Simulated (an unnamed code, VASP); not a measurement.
# Cross-check of Te2Pt between VASP and the unnamed code, part 2 of 2

Aim: how closely do two programs agree when they are given the same cell, functional and k mesh? Of the first pair: The structure shown is the start of the unnamed-code relaxation below; VASP solves that cell, so the two are compared at the walk's first step.

VASP 6.6.1 and the unnamed code.

So far: The structure; the unnamed code: relaxation, PBE; VASP: single point, PBE, start cell, pair 1.

## 3. VASP: single point, PBE, start cell, pair 1 (continued)

Level of this step: PBE; plane waves and PAW (Pt, Te) (VASP).

Numbers of over 12 decimals in the logs are rounded to 6 here.

From OUTCAR (step 3):

```text
ion  position               nearest neighbor table
   1  0.333  0.667  0.321-   3 2.66   2 2.66   2 2.66   3 2.66   3 2.66   2 2.66
   2  0.000  0.000  0.366-   1 2.66   1 2.66   1 2.66   3 3.48   3 3.48   3 3.48
   3  0.667  0.333  0.276-   1 2.66   1 2.66   1 2.66   2 3.48   2 3.48   2 3.48

  LATTYP: Found a hexagonal cell.
 ALAT       =     4.0100000000
 C/A-ratio  =     7.2321695761

 Subroutine GETGRP returns: Found 12 space group operations
 (whereof  6 operations were pure point group operations)

The static configuration has the point symmetry C_3v.
 The point group associated with its full space group is D_3d.

 Found     10 irreducible k-points:

   k-points           NKPTS =     10   k-points in BZ     NKDIM =     10   number of bands    NBANDS=     17

   dimension x,y,z NGX =    28 NGY =   28 NGZ =  192
   dimension x,y,z NGXF=    56 NGYF=   56 NGZF=  384

   ENCUT  =  400.0 eV  29.40 Ry    5.42 a.u.   6.54  6.54 47.29*2*pi/ulx,y,z

   NELECT =      22.0000    total number of electrons

 k-points in reciprocal lattice and weights: Automatic mesh
   0.00000000  0.00000000  0.00000000       0.016
   0.12500000  0.00000000  0.00000000       0.094
   0.25000000  0.00000000  0.00000000       0.094
   0.37500000  0.00000000  0.00000000       0.094
   0.50000000  0.00000000  0.00000000       0.047
   0.12500000  0.12500000  0.00000000       0.094
   0.25000000  0.12500000  0.00000000       0.188
   0.37500000  0.12500000  0.00000000       0.188
   0.25000000  0.25000000  0.00000000       0.094
   0.37500000  0.25000000  0.00000000       0.094

 dipolmoment           0.000000      0.000000      0.000001 electrons x Angstroem

 average (electrostatic) potential at core
       1 -77.0253       2 -97.0519       3 -97.0519

 E-fermi :  -2.0028

 k-point     1 :       0.0000    0.0000    0.0000
  band No.  band energies     occupation
    ...
      7      -5.9728      2.00000
      8      -4.2088      2.00000
      9      -2.9837      2.00000
     10      -2.5310      1.99995
     11      -2.5310      1.99995
     12       0.0474      0.00000
     13       0.0474      0.00000
     14       1.4341      0.00000
     15       1.4800      0.00000
     16       2.2262      0.00000
    ...

 k-point     2 :       0.1250    0.0000    0.0000
  band No.  band energies     occupation
    ...
      7      -6.0550      2.00000
      8      -4.5800      2.00000
      9      -3.0279      2.00000
     10      -2.7201      2.00000
     11      -2.6831      2.00000
     12      -0.9471      0.00000
     13      -0.1641      0.00000
     14       1.8666      0.00000
     15       1.9107      0.00000
     16       2.3936      0.00000
    ...

 k-point     3 :       0.2500    0.0000    0.0000
  band No.  band energies     occupation
    ...
      7      -6.1662      2.00000
      8      -5.2223      2.00000
      9      -3.7962      2.00000
     10      -3.3759      2.00000
     11      -2.6408      1.99999
     12      -1.5822      0.00044
     13      -0.2751      0.00000
     14       1.4533      0.00000
     15       2.4527      0.00000
     16       2.5960      0.00000
    ...

  Total        2.5362483      2.5362485      2.8335403      0.0000000      0.0000000      0.0000000
  in kB       10.0616681     10.0616689     11.2410689      0.0000000      0.0000000      0.0000000
  external PRESSURE =      10.4548020 kB  Pullay stress =       0.0000000 kB

  energy-cutoff  :      400.00
  volume of cell :      403.86
      direct lattice vectors                 reciprocal lattice vectors
     4.010000000  0.000000000  0.000000000     0.249376559  0.143977618  0.000000000
    -2.005000000  3.472762000  0.000000000     0.000000000  0.287955236  0.000000000
     0.000000000  0.000000000 29.001000000     0.000000000  0.000000000  0.034481570

 POSITION                                       TOTAL-FORCE (eV/Angst)
 -----------------------------------------------------------------------------------
     -0.00000      2.31518      9.30025         0.000000      0.000000     -0.000000
      0.00000      0.00000     10.60050        -0.000000     -0.000000      1.097371
      2.00500      1.15759      8.00000        -0.000000     -0.000000     -1.097371
 -----------------------------------------------------------------------------------
    total drift:                               -0.000000     -0.000016      0.000083

  FREE ENERGIE OF THE ION-ELECTRON SYSTEM (eV)
  ---------------------------------------------------
  free  energy   TOTEN  =       -13.3883379544 eV

  energy  without entropy=      -13.3882937478  energy(sigma->0) =      -13.38831585

 vacuum level on the upper side and lower side of the slab         2.375         2.375

 total charge
# of ion       s       p       d       tot
------------------------------------------
    1        0.692   0.719   8.081   9.492
    2        1.386   1.918   0.062   3.365
    3        1.386   1.918   0.062   3.365
--------------------------------------------------
tot          3.464   4.554   8.206  16.223

[... 3 further parts left out ...]
```

## 4. Side by side

Known differences besides the potentials themselves: the unnamed code cuts the interaction across the vacuum, VASP repeats the sheet with a dipole correction (LDIPOL); the data sets hold 50 valence electrons in the unnamed code (on its default PAW (the set named soft_2) files) and 22 in VASP; the cutoff is 420 eV in the unnamed code and 400 eV in VASP. Total energies have different zeros and are not compared.

Forces (eV/Å; atoms numbered as in POSCAR):

```csv
atom,"unnamed code x, y, z","VASP x, y, z"
Pt1,"0.000, 0.000, 0.000","0.000, 0.000, 0.000"
Te2,"0.000, 0.000, 1.115","0.000, 0.000, 1.097"
Te3,"0.000, 0.000, -1.115","0.000, 0.000, -1.097"
```

The forces differ by 8.3 meV/Å r.m.s., which is 1.6 % of the r.m.s. force of 0.517 eV/Å (both taken over all components). Where the cell holds vacuum, a pressure given here is an average over it and none of the material.

## 5. The unnamed code: relaxation, PBE

This run makes the geometry at which the two programs are then compared.

The structure compared here is the end of the unnamed-code relaxation.

This is the run of step 2 again, met here at its other cell.

## 6. VASP: single point, PBE, relaxed cell, pair 2

The same cell, functional, mesh and smearing now go to VASP, with its own data sets.

Input file INCAR:

```
SYSTEM = Te2Pt
PREC = Accurate
ENCUT = 400
EDIFF = 1E-06
NELM = 120
ISMEAR = -1
SIGMA = 0.05
LREAL = .FALSE.
ALGO = Normal
GGA = PE
NBANDS = 17
LASPH = .TRUE.
LORBIT = 11
LWAVE = .FALSE.
LCHARG = .FALSE.
ISIF = 2
LDIPOL = .TRUE.
IDIPOL = 3
DIPOL = 0.5 0.5 0.321
LVHAR = .TRUE.
GGA_COMPAT = .FALSE.
EFERMI = MIDGAP
NELMDL = -8
KPAR = 2
```

Input file POSCAR:

```
Te2Pt
1.0
    4.0235176346      0.0000000000      0.0000000000
   -2.0117588173      3.4844684842      0.0000000000
    0.0000000000      0.0000000000     29.0009996401
Pt Te
1 2
Direct
    0.3333333333      0.6666666667      0.3206872217
    0.0000000000      0.0000000000      0.3686341156
    0.6666666667      0.3333333333      0.2727403277
```

Input file KPOINTS:

```
Automatic mesh
0
Gamma
8 8 1
0 0 0
```

Potentials, in the order of the species: Pt and Te (PBE family, release 64).

Command:

```sh
mpirun -np 2 vasp_std
```

Log:

```text
[... set-up lines as in an earlier step ...]
 entering main loop
       N       E                     dE             d eps       ncg     rms          rms(c)
DAV:   1     0.148653359196E+03    0.14865E+03   -0.56988E+03   340   0.719E+02
DAV:   2     0.211658381138E+01   -0.14654E+03   -0.13979E+03   554   0.142E+02
DAV:   3    -0.137008594299E+02   -0.15817E+02   -0.15704E+02   419   0.581E+01
DAV:   4    -0.139836514483E+02   -0.28279E+00   -0.28256E+00   539   0.910E+00
[...]
DAV:  23    -0.134894694375E+02   -0.25957E-05   -0.47817E-08   368   0.114E-03    0.154E-03
DAV:  24    -0.134894717098E+02   -0.22723E-05   -0.96725E-08   343   0.183E-03    0.564E-04
DAV:  25    -0.134894723533E+02   -0.64350E-06   -0.10085E-08   375   0.379E-04
   1 F= -.13489472E+02 E0= -.13489443E+02  d E =-.583771E-04
```

Hardware: 2 MPI ranks of Intel Xeon Platinum 8375C at 2.90GHz (Ice Lake), shared host.

From OUTCAR (step 6):

```text
  Total       -0.1386582     -0.1386582     -0.0908738      0.0000000      0.0000000      0.0000000
  in kB       -0.5463876     -0.5463876     -0.3580913      0.0000000      0.0000000      0.0000000
  external PRESSURE =      -0.4836222 kB  Pullay stress =       0.0000000 kB

 POSITION                                       TOTAL-FORCE (eV/Angst)
 -----------------------------------------------------------------------------------
     -0.00000      2.32298      9.30025         0.000000      0.000000     -0.000000
      0.00000      0.00000     10.69076        -0.000000      0.000000     -0.025375
      2.01176      1.16149      7.90974         0.000000      0.000000      0.025375
 -----------------------------------------------------------------------------------
    total drift:                                0.000000      0.000000      0.000032

  FREE ENERGIE OF THE ION-ELECTRON SYSTEM (eV)
  ---------------------------------------------------
  free  energy   TOTEN  =       -13.4894723533 eV

  energy  without entropy=      -13.4894139762  energy(sigma->0) =      -13.48944316

[... 1 part as in an earlier step ...]

[... 2 further parts left out ...]
[key lines of the parts left out:]
E-fermi :  -2.0838
```

## 7. Differences

What differs besides the data sets and the points named for the pairs above, as far as they apply: the data sets hold 50 valence electrons in the unnamed code (on its default PAW (the set named soft_2) files) and 22 in VASP. Total energies have different zeros and are not compared.

Both answers:

```csv
quantity,unnamed code,VASP,difference
gap on the k mesh (eV),0.792,0.786,+0.005
```

The largest component of a force difference here is 19 meV/Å. A gap on the mesh is an upper bound, since the band edges may lie between its points; neither run holds spin-orbit coupling, which can move the band edges of a compound of Pt. Where the cell holds vacuum, a pressure given here is an average over it and none of the material.

## 8. Summary of results

```json
{
  "r.m.s. force difference (single point, PBE, start cell, pair 1)": "1.6 % of the r.m.s. force",
  "difference in gap on the k mesh (single point, PBE, relaxed cell, pair 2)": "0.0054 eV",
  "r.m.s. force difference (single point, PBE, relaxed cell, pair 2)": "8.9 meV/Å"
}
```

What this shows: The r.m.s. force difference is 8.9 meV/Å (single point, PBE, relaxed cell, pair 2), within the 12 meV/Å picked in this series as the mark of a large difference. The data sets hold unlike numbers of valence electrons (50 in the unnamed code and 22 in VASP), so part of the differences may come from the potentials. Such differences can come from data sets, numerical settings and the points named under the comparisons, not from the functional's error against experiment.

[Lines on the potential files, build, host, timing and source positions are cut from VASP's logs without a mark.]

[Logs are printed without paths, hosts, clocks, repeated set-up lines and the standing remarks that a program may print on its own settings, such as how far it seeks lower states.]

[Hosts, paths, dates, database ids (printed as entryN), source tags and the programs' standing remarks are cut or masked in the printed files.]

[VASP runs that did not converge can be left out without a line of their own.]
